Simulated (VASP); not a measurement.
# A VASP study of MnSi (Brownleeite) (optB86b-vdW + U): structure first, properties next, part 2 of 11

How well does optB86b-vdW + U reproduce what experiment finds for MnSi (Brownleeite)? The cell is relaxed first, and properties follow on it. The start is a cell from a database of measured crystal structures.

VASP 6.6.1; optB86b-vdW, DFT+U (Mn d 4 eV), spin-polarised from a ferromagnetic start; plane waves and PAW (Mn_pv, Si).

So far: Starting point; Relaxing cell and atoms (optB86b-vdW + U).

**2. Relaxing cell and atoms (optB86b-vdW + U) (continued)**

OUTCAR, selected parts (step 2):

```text
ion  position               nearest neighbor table
   1  0.138  0.138  0.138-   5 2.30   6 2.40   7 2.40   8 2.40   7 2.53   8 2.53   6 2.53   3 2.80
                             4 2.80   4 2.80   3 2.80   2 2.80   2 2.80
   2  0.362  0.862  0.638-   6 2.30   5 2.40   7 2.40   8 2.40   7 2.53   8 2.53   5 2.53   3 2.80
                             3 2.80   4 2.80   4 2.80   1 2.80   1 2.80
   3  0.638  0.362  0.862-   7 2.30   6 2.40   5 2.40   8 2.40   8 2.53   6 2.53   5 2.53   1 2.80
                             2 2.80   2 2.80   1 2.80   4 2.80   4 2.80
   4  0.862  0.638  0.362-   8 2.30   6 2.40   7 2.40   5 2.40   6 2.53   5 2.53   7 2.53   1 2.80
                             1 2.80   2 2.80   2 2.80   3 2.80   3 2.80
   5  0.846  0.846  0.846-   1 2.30   2 2.40   3 2.40   4 2.40   3 2.53   4 2.53   2 2.53   6 2.81
                             7 2.81   8 2.81   6 2.81   8 2.81   7 2.81
   6  0.654  0.154  0.346-   2 2.30   1 2.40   3 2.40   4 2.40   3 2.53   4 2.53   1 2.53   8 2.81
                             5 2.81   5 2.81   7 2.81   7 2.81   8 2.81
   7  0.346  0.654  0.154-   3 2.30   2 2.40   1 2.40   4 2.40   4 2.53   2 2.53   1 2.53   8 2.81
                             5 2.81   8 2.81   6 2.81   6 2.81   5 2.81
   8  0.154  0.346  0.654-   4 2.30   2 2.40   3 2.40   1 2.40   2 2.53   1 2.53   3 2.53   7 2.81
                             5 2.81   7 2.81   5 2.81   6 2.81   6 2.81

  LATTYP: Found a simple cubic cell.
 ALAT       =     4.5564300000

 Subroutine GETGRP returns: Found 12 space group operations
 (whereof  3 operations were pure point group operations)

The static configuration has the point symmetry C_3 .
 The point group associated with its full space group is T   .

 Found     11 irreducible k-points:

   k-points           NKPTS =     11   k-points in BZ     NKDIM =     11   number of bands    NBANDS=     56

   dimension x,y,z NGX =    30 NGY =   30 NGZ =   30
   dimension x,y,z NGXF=    60 NGYF=   60 NGZF=   60

   ENCUT  =  400.0 eV  29.40 Ry    5.42 a.u.   7.43  7.43  7.43*2*pi/ulx,y,z

   NELECT =      68.0000    total number of electrons

 k-points in reciprocal lattice and weights: Automatic mesh
   0.00000000  0.00000000  0.00000000       0.008
   0.20000000  0.00000000  0.00000000       0.048
   0.40000000  0.00000000  0.00000000       0.048
   0.20000000  0.20000000  0.00000000       0.096
   0.40000000  0.20000000  0.00000000       0.096
  -0.20000000  0.40000000  0.00000000       0.096
   0.40000000  0.40000000  0.00000000       0.096
   0.20000000  0.20000000  0.20000000       0.064
   0.40000000  0.20000000  0.20000000       0.192
   0.40000000  0.40000000  0.20000000       0.192
   0.40000000  0.40000000  0.40000000       0.064

atom =   1  type =  1  l = 2

 onsite density matrix

spin component  1

  0.8847 -0.0095 -0.0030 -0.0095 -0.0004
 -0.0095  0.8847  0.0018 -0.0095 -0.0024
 -0.0030  0.0018  0.8766  0.0011  0.0000
 -0.0095 -0.0095  0.0011  0.8847  0.0028
 -0.0004 -0.0024  0.0000  0.0028  0.8766

spin component  2

  0.1202  0.0066 -0.0045  0.0066  0.0118
  0.0066  0.1202 -0.0080  0.0066 -0.0098
 -0.0045 -0.0080  0.1432  0.0124 -0.0000
  0.0066  0.0066  0.0124  0.1202 -0.0020
  0.0118 -0.0098 -0.0000 -0.0020  0.1432

 occupancies and eigenvectors

  o =  0.1070  v =  0.0000  0.0000  0.0000  0.0000  0.0000  0.0317 -0.6658 -0.3602  0.6341 -0.1546      0.0000  0.0000  0.0000  0.0000  0.0000  0.0000  0.0000  0.0000  0.0000  0.0000
  o =  0.1070  v =  0.0000  0.0000  0.0000  0.0000  0.0000  0.7505 -0.3478  0.1546 -0.4027 -0.3602      0.0000  0.0000  0.0000  0.0000  0.0000  0.0000  0.0000  0.0000  0.0000  0.0000
  o =  0.1335  v =  0.0000  0.0000  0.0000  0.0000  0.0000 -0.5774 -0.5774 -0.0000 -0.5774  0.0000      0.0000  0.0000  0.0000  0.0000  0.0000  0.0000  0.0000  0.0000  0.0000  0.0000
  o =  0.1498  v =  0.0000  0.0000  0.0000  0.0000  0.0000 -0.2072  0.3148 -0.4435 -0.1076 -0.8060      0.0000  0.0000  0.0000  0.0000  0.0000  0.0000  0.0000  0.0000  0.0000  0.0000
  o =  0.1498  v =  0.0000  0.0000  0.0000  0.0000  0.0000  0.2439  0.0575 -0.8060 -0.3014  0.4435      0.0000  0.0000  0.0000  0.0000  0.0000  0.0000  0.0000  0.0000  0.0000  0.0000
  o =  0.8656  v =  0.5774  0.5774 -0.0000  0.5774  0.0000  0.0000  0.0000  0.0000  0.0000  0.0000      0.0000  0.0000  0.0000  0.0000  0.0000  0.0000  0.0000  0.0000  0.0000  0.0000
  o =  0.8758  v =  0.1508 -0.1194  0.9623 -0.0314 -0.1898  0.0000  0.0000  0.0000  0.0000  0.0000      0.0000  0.0000  0.0000  0.0000  0.0000  0.0000  0.0000  0.0000  0.0000  0.0000
  o =  0.8758  v =  0.0508  0.1052  0.1898 -0.1560  0.9623  0.0000  0.0000  0.0000  0.0000  0.0000      0.0000  0.0000  0.0000  0.0000  0.0000  0.0000  0.0000  0.0000  0.0000  0.0000
  o =  0.8950  v = -0.7801  0.2332  0.1826  0.5469  0.0683  0.0000  0.0000  0.0000  0.0000  0.0000      0.0000  0.0000  0.0000  0.0000  0.0000  0.0000  0.0000  0.0000  0.0000  0.0000
  o =  0.8950  v = -0.1811  0.7661  0.0683 -0.5850 -0.1826  0.0000  0.0000  0.0000  0.0000  0.0000      0.0000  0.0000  0.0000  0.0000  0.0000  0.0000  0.0000  0.0000  0.0000  0.0000

atom =   2  type =  1  l = 2

 onsite density matrix

spin component  1

  0.8847  0.0095 -0.0030  0.0095 -0.0004
  0.0095  0.8847 -0.0018 -0.0095  0.0024
 -0.0030 -0.0018  0.8766 -0.0011  0.0000
  0.0095 -0.0095 -0.0011  0.8847 -0.0028
 -0.0004  0.0024  0.0000 -0.0028  0.8766

spin component  2

  0.1202 -0.0066 -0.0045 -0.0066  0.0118
 -0.0066  0.1202  0.0080  0.0066  0.0098
 -0.0045  0.0080  0.1432 -0.0124 -0.0000
 -0.0066  0.0066 -0.0124  0.1202  0.0020
  0.0118  0.0098 -0.0000  0.0020  0.1432

 occupancies and eigenvectors

  o =  0.1070  v =  0.0000  0.0000  0.0000  0.0000  0.0000 -0.0430 -0.6710  0.3578  0.6280  0.1601      0.0000  0.0000  0.0000  0.0000  0.0000  0.0000  0.0000  0.0000  0.0000  0.0000
  o =  0.1070  v =  0.0000  0.0000  0.0000  0.0000  0.0000  0.7499  0.3377  0.1601  0.4122 -0.3578      0.0000  0.0000  0.0000  0.0000  0.0000  0.0000  0.0000  0.0000  0.0000  0.0000
  o =  0.1335  v =  0.0000  0.0000  0.0000  0.0000  0.0000 -0.5774  0.5774 -0.0000  0.5774  0.0000      0.0000  0.0000  0.0000  0.0000  0.0000  0.0000  0.0000  0.0000  0.0000  0.0000
  o =  0.1498  v =  0.0000  0.0000  0.0000  0.0000  0.0000 -0.2549 -0.2950 -0.2594  0.0401 -0.8827      0.0000  0.0000  0.0000  0.0000  0.0000  0.0000  0.0000  0.0000  0.0000  0.0000
  o =  0.1498  v =  0.0000  0.0000  0.0000  0.0000  0.0000  0.1935 -0.1240 -0.8827  0.3175  0.2594      0.0000  0.0000  0.0000  0.0000  0.0000  0.0000  0.0000  0.0000  0.0000  0.0000
[...]
spin component  2

  0.1202  0.0066  0.0045 -0.0066 -0.0118
  0.0066  0.1202  0.0080 -0.0066  0.0098
  0.0045  0.0080  0.1432  0.0124 -0.0000
 -0.0066 -0.0066  0.0124  0.1202 -0.0020
 -0.0118  0.0098 -0.0000 -0.0020  0.1432

 occupancies and eigenvectors

  o =  0.1070  v =  0.0000  0.0000  0.0000  0.0000  0.0000  0.3094 -0.7475  0.2765 -0.4380  0.2779      0.0000  0.0000  0.0000  0.0000  0.0000  0.0000  0.0000  0.0000  0.0000  0.0000
  o =  0.1070  v =  0.0000  0.0000  0.0000  0.0000  0.0000  0.6845 -0.0742 -0.2779  0.6102  0.2765      0.0000  0.0000  0.0000  0.0000  0.0000  0.0000  0.0000  0.0000  0.0000  0.0000
  o =  0.1335  v =  0.0000  0.0000  0.0000  0.0000  0.0000  0.5774  0.5774  0.0000 -0.5774  0.0000      0.0000  0.0000  0.0000  0.0000  0.0000  0.0000  0.0000  0.0000  0.0000  0.0000
  o =  0.1498  v =  0.0000  0.0000  0.0000  0.0000  0.0000 -0.2996  0.2472 -0.0038 -0.0524  0.9200      0.0000  0.0000  0.0000  0.0000  0.0000  0.0000  0.0000  0.0000  0.0000  0.0000
  o =  0.1498  v =  0.0000  0.0000  0.0000  0.0000  0.0000  0.1125  0.2032  0.9200  0.3157  0.0038      0.0000  0.0000  0.0000  0.0000  0.0000  0.0000  0.0000  0.0000  0.0000  0.0000
  o =  0.8656  v =  0.5774  0.5774  0.0000 -0.5774  0.0000  0.0000  0.0000  0.0000  0.0000  0.0000      0.0000  0.0000  0.0000  0.0000  0.0000  0.0000  0.0000  0.0000  0.0000  0.0000
  o =  0.8758  v = -0.0186 -0.1276 -0.0127 -0.1462  0.9807  0.0000  0.0000  0.0000  0.0000  0.0000      0.0000  0.0000  0.0000  0.0000  0.0000  0.0000  0.0000  0.0000  0.0000  0.0000
  o =  0.8758  v = -0.1581  0.0951  0.9807 -0.0629  0.0127  0.0000  0.0000  0.0000  0.0000  0.0000      0.0000  0.0000  0.0000  0.0000  0.0000  0.0000  0.0000  0.0000  0.0000  0.0000
  o =  0.8950  v =  0.0720 -0.7267  0.0425 -0.6548 -0.1902  0.0000  0.0000  0.0000  0.0000  0.0000      0.0000  0.0000  0.0000  0.0000  0.0000  0.0000  0.0000  0.0000  0.0000  0.0000
  o =  0.8950  v = -0.7976  0.3365 -0.1902 -0.4611 -0.0425  0.0000  0.0000  0.0000  0.0000  0.0000      0.0000  0.0000  0.0000  0.0000  0.0000  0.0000  0.0000  0.0000  0.0000  0.0000

 average (electrostatic) potential at core
       1 -65.8974       2 -65.8974       3 -65.8974       4 -65.8974       5 -80.8073
       6 -80.8073       7 -80.8073       8 -80.8073

 E-fermi :   8.9157

 spin component 1
 k-point     1 :       0.0000    0.0000    0.0000
  band No.  band energies     occupation
    ...
     35       5.7994      1.00000
     36       5.7994      1.00000
     37       6.3530      1.00000
     38       6.3530      1.00000
     39       6.3530      1.00000
     40       9.1861      0.00000
     41       9.1861      0.00000
     42       9.1861      0.00000
     43      10.0263      0.00000
     44      10.0263      0.00000
    ...

 k-point     2 :       0.2000    0.0000    0.0000
  band No.  band energies     occupation
    ...
     37       6.2854      1.00000
     38       6.3455      1.00000
     39       7.6813      1.00000
     40       8.1767      1.00000
     41       8.5195      1.00000
     42       8.9760      0.04417
     43       9.1881      0.00000
     44      10.4592      0.00000
     45      10.9430      0.00000
     46      11.0023      0.00000
    ...

 k-point     3 :       0.4000    0.0000    0.0000
  band No.  band energies     occupation
    ...
     38       6.3070      1.00000
     39       7.6750      1.00000
     40       7.9585      1.00000
     41       7.9823      1.00000
     42       8.0691      1.00000
     43      10.1428      0.00000
     44      11.0021      0.00000
     45      11.4298      0.00000
     46      11.4383      0.00000
     47      11.8951      0.00000
    ...

 k-point     4 :       0.2000    0.2000    0.0000
  band No.  band energies     occupation
    ...
     37       6.3030      1.00000
     38       6.7095      1.00000
     39       7.5620      1.00000
     40       8.1193      1.00000
     41       8.4172      1.00000
     42       9.1080      0.00000
     43       9.3453      0.00000
     44       9.7743      0.00000
     45      10.9727      0.00000
     46      11.3068      0.00000
    ...

 k-point     5 :       0.4000    0.2000    0.0000
  band No.  band energies     occupation
    ...
     37       6.0059      1.00000
     38       6.2271      1.00000
     39       7.6491      1.00000
     40       7.8055      1.00000
     41       8.7297      1.00000
     42       9.2433      0.00000
     43       9.3635      0.00000
     44      10.2384      0.00000
     45      10.6989      0.00000
     46      10.9743      0.00000
    ...

 k-point     6 :      -0.2000    0.4000    0.0000
  band No.  band energies     occupation
    ...
     37       6.1249      1.00000
     38       6.3293      1.00000
     39       7.6002      1.00000
     40       7.9650      1.00000
     41       8.5353      1.00000
     42       9.1622      0.00000
     43       9.8343      0.00000
     44       9.9855      0.00000
     45      10.5310      0.00000
     46      10.8621      0.00000
    ...

Total vdW correction in eV:     10.6341671

  Total        0.0178500      0.0178500      0.0178500      0.0000000      0.0000000     -0.0000000
  in kB        0.2438513      0.2438513      0.2438513      0.0000000      0.0000000     -0.0000000
  external PRESSURE =       0.2438513 kB  Pullay stress =       0.0000000 kB

  energy-cutoff  :      400.00
  volume of cell :      117.28
      direct lattice vectors                 reciprocal lattice vectors
     4.894867431 -0.000000000 -0.000000000     0.204295625 -0.000000000 -0.000000000
     0.000000000  4.894867431  0.000000000     0.000000000  0.204295625 -0.000000000
     0.000000000  0.000000000  4.894867431     0.000000000 -0.000000000  0.204295625

 POSITION                                       TOTAL-FORCE (eV/Angst)
 -----------------------------------------------------------------------------------
      0.70633      0.70633      0.70633         0.003495      0.003495      0.003495
      1.74111      4.18854      3.15376        -0.003495     -0.003495      0.003495
      3.15376      1.74111      4.18854         0.003495     -0.003495     -0.003495
      4.18854      3.15376      1.74111        -0.003495      0.003495     -0.003495
      4.13174      4.13174      4.13174         0.005339      0.005339      0.005339
      3.21056      0.76313      1.68430        -0.005339     -0.005339      0.005339
      1.68430      3.21056      0.76313         0.005339     -0.005339     -0.005339
      0.76313      1.68430      3.21056        -0.005339      0.005339     -0.005339
 -----------------------------------------------------------------------------------
    total drift:                                0.000002     -0.000001      0.000000

  FREE ENERGIE OF THE ION-ELECTRON SYSTEM (eV)
  ---------------------------------------------------
  free  energy   TOTEN  =       -29.7681036457 eV

  energy  without entropy=      -29.7611021506  energy(sigma->0) =      -29.76460290

Total vdW correction in eV:     10.6341205

 reached required accuracy - stopping structural energy minimisation

 total charge
# of ion       s       p       d       tot
------------------------------------------
    1        0.291   6.274   5.030  11.594
    2        0.291   6.274   5.030  11.594
    3        0.291   6.274   5.030  11.594
    4        0.291   6.274   5.030  11.594
    5        0.798   0.815   0.000   1.612
    6        0.798   0.815   0.000   1.612
    7        0.798   0.815   0.000   1.612
    8        0.798   0.815   0.000   1.612
--------------------------------------------------
tot          4.353  28.355  20.119  52.827

 magnetization (x)
# of ion       s       p       d       tot
------------------------------------------
    1        0.004   0.000   3.753   3.757
    2        0.004   0.000   3.753   3.757
    3        0.004   0.000   3.753   3.757
    4        0.004   0.000   3.753   3.757
    5       -0.022  -0.162   0.000  -0.184
    6       -0.022  -0.162   0.000  -0.184
    7       -0.022  -0.162   0.000  -0.184
    8       -0.022  -0.162   0.000  -0.184
--------------------------------------------------
tot         -0.072  -0.646  15.012  14.294

[... 6 further parts left out ...]
```

CONTCAR:

```
MnSi
   1.00000000000000
     4.8948674306914493   -0.0000000000000000   -0.0000000000000000
     0.0000000000000000    4.8948674306914493    0.0000000000000000
     0.0000000000000000    0.0000000000000000    4.8948674306914493
  Mn              Si
     4     4
Direct
     0.1442991741458009    0.1442991741458009    0.1442991741458009
     0.3557008258541991    0.8557008258541990    0.6442991741458010
     0.6442991741458010    0.3557008258541991    0.8557008258541990
     0.8557008258541990    0.6442991741458010    0.3557008258541991
     0.8440958378898864    0.8440958378898864    0.8440958378898864
     0.6559041621101136    0.1559041621101136    0.3440958378898863
     0.3440958378898863    0.6559041621101136    0.1559041621101136
     0.1559041621101136    0.3440958378898863    0.6559041621101136
```

The magnetic state follows from one typed start and may not be the lowest. The k-mesh is coarse for a metal. A U on the itinerant d states of such a compound is hard to justify; it moves the bands at the Fermi level and favours large moments. The PAW data sets were made with PBE, which is usual practice but a small mismatch for other functionals. After so large a change of volume the plane waves of the start cell no longer fit, so the final stress carries a basis-set error. The run keeps the 12 symmetry operations of its start, so it cannot find a distortion of lower symmetry.

Step by step:

```tsv
step	energy less that of the first step (eV)	largest force (eV/Å)	pressure (GPa)	volume (Å³)
1	0.0000	0.5254	15.97	94.60
2	-0.8803	0.2166	4.84	111.67
3	-0.9615	0.0912	-1.13	122.06
4	-0.9679	0.1144	-0.24	120.09
5	-0.9681	0.1146	-0.15	119.54
6	-0.9687	0.1085	-0.39	119.00
7	-0.9595	0.1504	1.64	115.29
8	-0.9700	0.1021	-0.54	118.46
9	-0.9709	0.1194	0.34	116.87
10	-0.9717	0.1064	-0.22	117.66
11	-0.9742	0.0716	-0.16	117.53
12	-0.9759	0.0301	-0.06	117.37
13	-0.9749	0.0508	0.15	117.06
14	-0.9762	0.0101	0.03	117.27
15	-0.9762	0.0092	0.02	117.28
```

```tsv
conventional cell, symmetrised	before	after	change
a (Å)	4.556	4.895	+7.4 %
b (Å)	4.556	4.895	+7.4 %
c (Å)	4.556	4.895	+7.4 %
volume (Å³/atom)	11.82	14.66	+24.0 %
```

The atoms that moved most (Å, as changes of fractional coordinates times the final cell):

```tsv
atom	dx	dy	dz	length
Mn2	-0.030	-0.030	0.030	0.053
Mn3	0.030	-0.030	-0.030	0.053
Mn4	-0.030	0.030	-0.030	0.053
Mn1	0.030	0.030	0.030	0.053
Si6	0.010	0.010	-0.010	0.018
Si7	-0.010	0.010	0.010	0.018
Si8	0.010	-0.010	0.010	0.018
Si5	-0.010	-0.010	-0.010	0.018
```

Final coordinates:

```xyz
8
Lattice="4.8949 0.0000 0.0000 0.0000 4.8949 0.0000 0.0000 0.0000 4.8949" Properties=species:S:1:pos:R:3 pbc="T T T"
Mn    0.7063    0.7063    0.7063
Mn    1.7411    4.1885    3.1538
Mn    3.1538    1.7411    4.1885
Mn    4.1885    3.1538    1.7411
Si    4.1317    4.1317    4.1317
Si    3.2106    0.7631    1.6843
Si    1.6843    3.2106    0.7631
Si    0.7631    1.6843    3.2106
```

This step gave:

| Property | Result |
| --- | --- |
| electrons | 68 |
| bands | 56 |
| irreducible k-points | 11 |
| symmetry operations | 12 |
| free energy (TOTEN) | -29.77 eV |
| energy at zero smearing | -29.76 eV |
| Fermi energy | 8.916 eV |
| pressure | 0.02439 GPa |
| moment of the cell, from the last line of the log | 13.56 μB |
| metallic | yes |
| SCF cycles over all ionic steps | 143 |

Spin moment in the PAW sphere by atom:

```tsv
atom	spin moment in the PAW sphere (μB)
Mn1	3.76
Mn2	3.76
Mn3	3.76
Mn4	3.76
Si5	-0.18
Si6	-0.18
Si7	-0.18
Si8	-0.18
```

It ends with a largest force of 0.009 eV/Å and a pressure of 0.02 GPa. The volume lies +24.0 % from that of the database's start. That is far more than a functional's usual error.

Wall times in the study that this comes from, which may hold more runs than are used here (VASP, optB86b-vdW+U, spin-polarised, MnSi, 8 atoms, cutoff 400 eV), all on 4 MPI ranks of Intel Xeon 6975P-C (Granite Rapids), shared host:

| run | k-mesh | runs | wall time |
| --- | --- | --- | --- |
| cell relaxation | 5×5×5 | 2 | 80 s to 7.2 min each |
| SCF | 5×5×5 | 8 | 25 to 85 s each |
| SCF and bands | 5×5×5 | 1 | 92 s |
| SCF and DOS | 7×7×7 | 1 | 81 s |
| finite displacements | 6×6×6 | 1 | 7.3 min |
| SCF and optical response | 7×7×7 | 1 | 77 s |

[end of part 2 of 11]

[Lines on the potential files, build, host, timing and source positions are cut from VASP's logs without a mark.]

[Logs are printed without paths, hosts, clocks, repeated set-up lines and the standing remarks that a program may print on its own settings, such as how far it seeks lower states.]

[Hosts, paths, dates, database ids (printed as entryN), source tags and the programs' standing remarks are cut or masked in the printed files.]

[A measured line is paired with the nearest computed mode of its activity, which favours agreement.]

[In band tables of VASP the shares of atoms and orbitals are scaled to a sum of 1 inside the atoms' spheres.]
